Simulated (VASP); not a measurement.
# Ga2O3: O into a neighbouring O vacancy, part 2 of 7

Aim: the barrier for one hop in Ga2O3: O into a neighbouring O vacancy. The start is a cell from a database of measured crystal structures.

VASP 6.6.1; PBEsol; plane waves and PAW (Ga, O).

So far. Step 2 (Relax the host): The run ended after 14 ionic steps, 0.133 eV below its first step, once forces and stress met EDIFFG = -0.03.

### 3. Relax the start

System of this step: Ga24O35. The cell holds 59 atoms: 24 Ga and 35 O. Cell: a = 7.597 Å, b = 22.791 Å, c = 12.364 Å, α = 50.9°, β = 50.9°, γ = 23.3°. It derives from Ga2O3. Nearest the centre at fractional (0.250, 0.083, 0.250): O30 at 1.41 Å, Ga21 at 2.37 Å, Ga24 at 2.40 Å, Ga15 at 2.41 Å, Ga18 at 2.41 Å, Ga7 at 2.44 Å, Ga1 at 2.45 Å, O41 at 2.56 Å. The cell carries charge +2.

A path needs two true minima; the start is relaxed with symmetry off.

This cell carries charge +2, set by NELECT and balanced by a uniform background.

The input, INCAR:

```
SYSTEM = Ga24O35
PREC = Normal
ENCUT = 400
EDIFF = 1E-05
NELM = 120
ISMEAR = 0
SIGMA = 0.05
LREAL = Auto
ALGO = Fast
GGA = PS
NELECT = 280
NBANDS = 186
LORBIT = 11
LWAVE = .FALSE.
LCHARG = .FALSE.
KPAR = 6
LASPH = .TRUE.
IBRION = 2
NSW = 60
ISIF = 2
EDIFFG = -0.05
POTIM = 0.4
MAXMIX = 40
ISYM = 0
```

The input, POSCAR:

```
Ga24O35
1.0
    4.7856757526      1.5350787734      5.6970355357
   14.3570272578     -4.6052363202     17.0911066071
   12.3639879668      0.0000000000      0.0145665204
Ga O
24 35
Direct
    0.3476121862      0.1123025377      0.9992522291
    0.3483648003      0.4455230794      0.9964248855
    0.8461072950      0.2795120374      0.4977767912
    0.3428251628      0.7808182865      0.9988747445
    0.8397731991      0.6139652318      0.4986054103
    0.8414236901      0.9469687216      0.5005095584
    0.1566604666      0.0533371112      0.4995807450
    0.1685193491      0.3838864827      0.4990423072
    0.6457128627      0.2234413834     -0.0032943139
    0.1600944318      0.7191036509      0.4998786801
    0.6504080620      0.5549653961      0.0048007109
    0.6636936068      0.8850893139      0.0032636675
    0.0913885080      0.0376202327      0.8056263204
    0.0926332478      0.3695413283      0.8077922092
    0.5955023644      0.2026037334      0.3067033945
    0.1011713463      0.7002359019      0.8075296365
    0.6081971606      0.5321954868      0.3072113713
    0.6057161616      0.8653945740      0.3060435496
    0.3927936663      0.1355858688      0.6934933186
    0.3894844567      0.4685846552      0.6937080893
    0.8982219003      0.2982225994      0.1947371703
    0.3986530568      0.7986842468      0.6921554172
    0.9002209896      0.6301084925      0.1959375929
    0.9056251571      0.9632232212      0.1941302125
    0.3772736068      0.4558242958      0.1296336973
    0.8670719415      0.2905232117      0.6347574572
    0.3703844856      0.7920643411      0.1300585952
    0.8592020262      0.6268165952      0.6332304691
    0.8752277015      0.9554570943      0.6335931829
    0.1317993631      0.0419980475      0.3680698851
    0.1295761462      0.3754114951      0.3702564945
    0.6309968968      0.2057473320      0.8713511316
    0.1257846150      0.7084515561      0.3704229139
    0.6253457504      0.5446103536      0.8680745110
    0.6345746416      0.8752854933      0.8668474930
    0.2114866109      0.0742986910      0.6095215049
    0.2179143920      0.4064547929      0.6106173776
    0.7201028817      0.2408655708      0.1059162372
    0.2186868051      0.7395025555      0.6078686132
    0.7142869280      0.5759189376      0.1066963190
    0.7055841388      0.9084829118      0.1126637970
    0.2949850419      0.0872631266      0.8955185675
    0.2825092942      0.4249452752      0.8922766793
    0.7788151959      0.2611168985      0.3916153033
    0.2816480327      0.7593425316      0.8927421289
    0.7763955591      0.5935208209      0.3930832976
    0.7709056520      0.9285160362      0.3946553593
    0.4437296892      0.1481408692      0.3905628833
    0.4410296694      0.4821709556      0.3892695796
    0.9439758123      0.3134321053      0.8903957016
    0.4384702922      0.8153876203      0.3909162559
    0.9444908255      0.6498597010      0.8844589786
    0.9414628538      0.9797924272      0.8891348392
    0.0612703715      0.0165167459      0.1121889179
    0.0585657617      0.3518498285      0.1098981661
    0.5690416023      0.1811143120      0.6126596426
    0.0548793022      0.6855068802      0.1110089292
    0.5559359565      0.5187757260      0.6118089942
    0.5602242194      0.8498050921      0.6099458524
```

The input, KPOINTS:

```
Automatic mesh
0
Gamma
4 2 1
0 0 0
```

Potentials, in the order of the species: Ga and O (PBE family, release 64).

Run with:

```bash
$ mpirun -np 6 vasp_std
```

Log:

```text
[banner, memory and clock lines left out]
running    6 mpi-ranks, on    1 nodes
 distrk:  each k-point on    1 cores,    6 groups
 distr:  one band on    1 cores,    1 groups

 POSCAR found type information on POSCAR GaO
 POSCAR found :  2 types and      59 ions
 [... a notice as in an earlier step ...]

 [... a notice as in an earlier step ...]

 LDA part: xc-table for (Slater+PW92), standard interpolation
 POSCAR, INCAR and KPOINTS ok, starting setup
 FFT: planning ... GRIDC
 FFT: planning ... GRID_SOFT
 FFT: planning ... GRID
 WAVECAR not read
 entering main loop
       N       E                     dE             d eps       ncg     rms          rms(c)
DAV:   1     0.140250564783E+04    0.14025E+04   -0.12294E+05  2232   0.114E+03
DAV:   2    -0.303888871911E+03   -0.17064E+04   -0.16559E+04  2620   0.280E+02
DAV:   3    -0.426061703087E+03   -0.12217E+03   -0.12054E+03  2704   0.784E+01
DAV:   4    -0.428245069403E+03   -0.21834E+01   -0.21631E+01  2760   0.107E+01
DAV:   5    -0.428294109878E+03   -0.49040E-01   -0.48893E-01  2656   0.144E+00BRMIX: very serious problems
 the old and the new charge density differ
 old charge density:   282.00000 new  280.00000
BRMIX: very serious problems
 the old and the new charge density differ
 old charge density:   282.00000 new  280.00000
BRMIX: very serious problems
 the old and the new charge density differ
 old charge density:   282.00000 new  280.00000
BRMIX: very serious problems
 the old and the new charge density differ
 old charge density:   282.00000 new  280.00000
BRMIX: very serious problems
 the old and the new charge density differ
 old charge density:   282.00000 new  280.00000
BRMIX: very serious problems
 the old and the new charge density differ
 old charge density:   282.00000 new  280.00000
    0.468E+01
RMM:   6    -0.380297941864E+03    0.47996E+02   -0.16494E+02  2232   0.248E+01    0.184E+01
RMM:   7    -0.379883744133E+03    0.41420E+00   -0.17220E+01  2232   0.680E+00    0.107E+01
RMM:   8    -0.379203009781E+03    0.68073E+00   -0.27611E+00  2232   0.397E+00    0.342E+00
RMM:   9    -0.378980679350E+03    0.22233E+00   -0.47456E-01  2254   0.139E+00    0.121E+00
RMM:  10    -0.378975937867E+03    0.47415E-02   -0.27779E-01  2261   0.877E-01    0.832E-01
RMM:  11    -0.378974704190E+03    0.12337E-02   -0.61900E-02  2405   0.399E-01    0.384E-01
RMM:  12    -0.378977128731E+03   -0.24245E-02   -0.13261E-02  2232   0.242E-01    0.294E-01
RMM:  13    -0.378976419354E+03    0.70938E-03   -0.25924E-03  2347   0.915E-02    0.171E-01
RMM:  14    -0.378975944025E+03    0.47533E-03   -0.18896E-03  2232   0.794E-02    0.450E-02
RMM:  15    -0.378975970015E+03   -0.25990E-04   -0.42730E-04  2288   0.342E-02    0.304E-02
RMM:  16    -0.378975956555E+03    0.13459E-04   -0.59056E-05  1887   0.157E-02    0.120E-02
RMM:  17    -0.378975955767E+03    0.78831E-06   -0.11392E-05  1423   0.572E-03
   1 F= -.37897596E+03 E0= -.37897235E+03  d E =-.378976E+03
 curvature:   0.00 expect dE= 0.000E+00 dE for cont linesearch  0.000E+00
 trial: gam= 0.00000 g(F)=  0.207E+01 g(S)=  0.000E+00 ort = 0.000E+00 (trialstep = 0.100E+01)
 search vector abs. value=  0.207E+01
 bond charge predicted
       N       E                     dE             d eps       ncg     rms          rms(c)
DAV:   1    -0.379656426001E+03   -0.68047E+00   -0.18700E+02  2284   0.362E+01    0.353E+00
RMM:   2    -0.380058235153E+03   -0.40181E+00   -0.50073E+00  2232   0.543E+00    0.156E+00
RMM:   3    -0.380035746393E+03    0.22489E-01   -0.34980E-01  2232   0.159E+00    0.888E-01
RMM:   4    -0.380015103824E+03    0.20643E-01   -0.92962E-02  2232   0.657E-01    0.262E-01
RMM:   5    -0.380015125950E+03   -0.22125E-04   -0.17305E-02  2378   0.261E-01    0.113E-01
RMM:   6    -0.380015129441E+03   -0.34914E-05   -0.31968E-03  2362   0.103E-01    0.633E-02
RMM:   7    -0.380015152457E+03   -0.23016E-04   -0.59689E-04  2364   0.441E-02    0.385E-02
RMM:   8    -0.380015136339E+03    0.16118E-04   -0.11085E-04  2123   0.206E-02    0.202E-02
RMM:   9    -0.380015132038E+03    0.43015E-05   -0.55665E-05  1959   0.145E-02
   2 F= -.38001513E+03 E0= -.38001513E+03  d E =-.103918E+01
[... from here on, the cycles between the ionic steps are left out ...]
   3 F= -.38001669E+03 E0= -.38001669E+03  d E =-.104074E+01
   4 F= -.38042132E+03 E0= -.38042132E+03  d E =-.404626E+00
   5 F= -.38045300E+03 E0= -.38045300E+03  d E =-.436307E+00
   6 F= -.38071147E+03 E0= -.38071147E+03  d E =-.258472E+00
   7 F= -.38071711E+03 E0= -.38071711E+03  d E =-.264113E+00
   8 F= -.38084170E+03 E0= -.38084170E+03  d E =-.124591E+00
   9 F= -.38084651E+03 E0= -.38084651E+03  d E =-.129398E+00
  10 F= -.38093651E+03 E0= -.38093651E+03  d E =-.899942E-01
  11 F= -.38093995E+03 E0= -.38093995E+03  d E =-.934433E-01
  12 F= -.38099924E+03 E0= -.38099924E+03  d E =-.592823E-01
  13 F= -.38099932E+03 E0= -.38099932E+03  d E =-.593694E-01
  14 F= -.38104754E+03 E0= -.38104754E+03  d E =-.482116E-01
  15 F= -.38104922E+03 E0= -.38104922E+03  d E =-.498938E-01
  16 F= -.38109178E+03 E0= -.38109178E+03  d E =-.425586E-01
  17 F= -.38109425E+03 E0= -.38109425E+03  d E =-.450338E-01
  18 F= -.38113377E+03 E0= -.38113377E+03  d E =-.395161E-01
  19 F= -.38116568E+03 E0= -.38116568E+03  d E =-.714301E-01
  20 F= -.38113276E+03 E0= -.38113276E+03  d E =-.385112E-01
  21 F= -.38117041E+03 E0= -.38117041E+03  d E =-.761637E-01
  22 F= -.38120835E+03 E0= -.38120835E+03  d E =-.379345E-01
  23 F= -.38126660E+03 E0= -.38126660E+03  d E =-.961846E-01
  24 F= -.38130996E+03 E0= -.38130996E+03  d E =-.433588E-01
  25 F= -.38133101E+03 E0= -.38133101E+03  d E =-.644117E-01
  26 F= -.38135668E+03 E0= -.38135668E+03  d E =-.256719E-01
  27 F= -.38137042E+03 E0= -.38137042E+03  d E =-.394113E-01
  28 F= -.38139476E+03 E0= -.38139476E+03  d E =-.243396E-01
  29 F= -.38140211E+03 E0= -.38140211E+03  d E =-.316892E-01
  30 F= -.38141850E+03 E0= -.38141850E+03  d E =-.163843E-01
  31 F= -.38141940E+03 E0= -.38141940E+03  d E =-.172867E-01
  32 F= -.38143191E+03 E0= -.38143191E+03  d E =-.125074E-01
  33 F= -.38143345E+03 E0= -.38143345E+03  d E =-.140525E-01
  34 F= -.38144232E+03 E0= -.38144232E+03  d E =-.887211E-02
  35 F= -.38144311E+03 E0= -.38144311E+03  d E =-.966137E-02
  36 F= -.38144840E+03 E0= -.38144840E+03  d E =-.529047E-02
  37 F= -.38144846E+03 E0= -.38144846E+03  d E =-.535125E-02
  38 F= -.38145241E+03 E0= -.38145241E+03  d E =-.394919E-02
  39 F= -.38145241E+03 E0= -.38145241E+03  d E =-.394796E-02
  40 F= -.38145533E+03 E0= -.38145533E+03  d E =-.292306E-02
  41 F= -.38145537E+03 E0= -.38145537E+03  d E =-.295899E-02
  42 F= -.38145755E+03 E0= -.38145755E+03  d E =-.217758E-02
  43 F= -.38145757E+03 E0= -.38145757E+03  d E =-.220005E-02
 curvature:  -2.01 expect dE=-0.538E-02 dE for cont linesearch -0.107E-05
 trial: gam= 0.81735 g(F)=  0.268E-02 g(S)=  0.000E+00 ort =-0.719E-04 (trialstep = 0.122E+01)
 search vector abs. value=  0.905E-02
 bond charge predicted
       N       E                     dE             d eps       ncg     rms          rms(c)
DAV:   1    -0.381456058841E+03    0.15084E-02   -0.18714E+00  2240   0.361E+00    0.240E-01
RMM:   2    -0.381459288227E+03   -0.32294E-02   -0.37050E-02  2232   0.474E-01    0.725E-02
RMM:   3    -0.381459464388E+03   -0.17616E-03   -0.24501E-03  2233   0.131E-01    0.518E-02
RMM:   4    -0.381459469505E+03   -0.51164E-05   -0.51377E-04  2253   0.463E-02    0.425E-02
RMM:   5    -0.381459468447E+03    0.10571E-05   -0.12878E-04  2234   0.203E-02    0.321E-02
RMM:   6    -0.381459463845E+03    0.46025E-05   -0.15831E-05  1456   0.823E-03
  44 F= -.38145946E+03 E0= -.38145946E+03  d E =-.189339E-02
 trial-energy change:   -0.001893  1 .order   -0.001835   -0.003185   -0.000485
 step:   1.4065(harm=  1.4349)  dis= 0.00579  next Energy=  -381.459502 (dE=-0.193E-02)
 reached required accuracy - stopping structural energy minimisation
```

It took 40 min on 6 MPI ranks of Intel Xeon 6975P-C (Granite Rapids), shared host; peak memory 6 GiB.

(Part 2 of 7 ends here.)

[Lines on the potential files, build, host, timing and source positions are cut from VASP's logs without a mark.]

[Logs are printed without paths, hosts, clocks, repeated set-up lines and the standing remarks that a program may print on its own settings, such as how far it seeks lower states.]

[Hosts, paths, dates, database ids (printed as entryN), source tags and the programs' standing remarks are cut or masked in the printed files.]

[Runs that stopped without an error message from VASP are left out.]
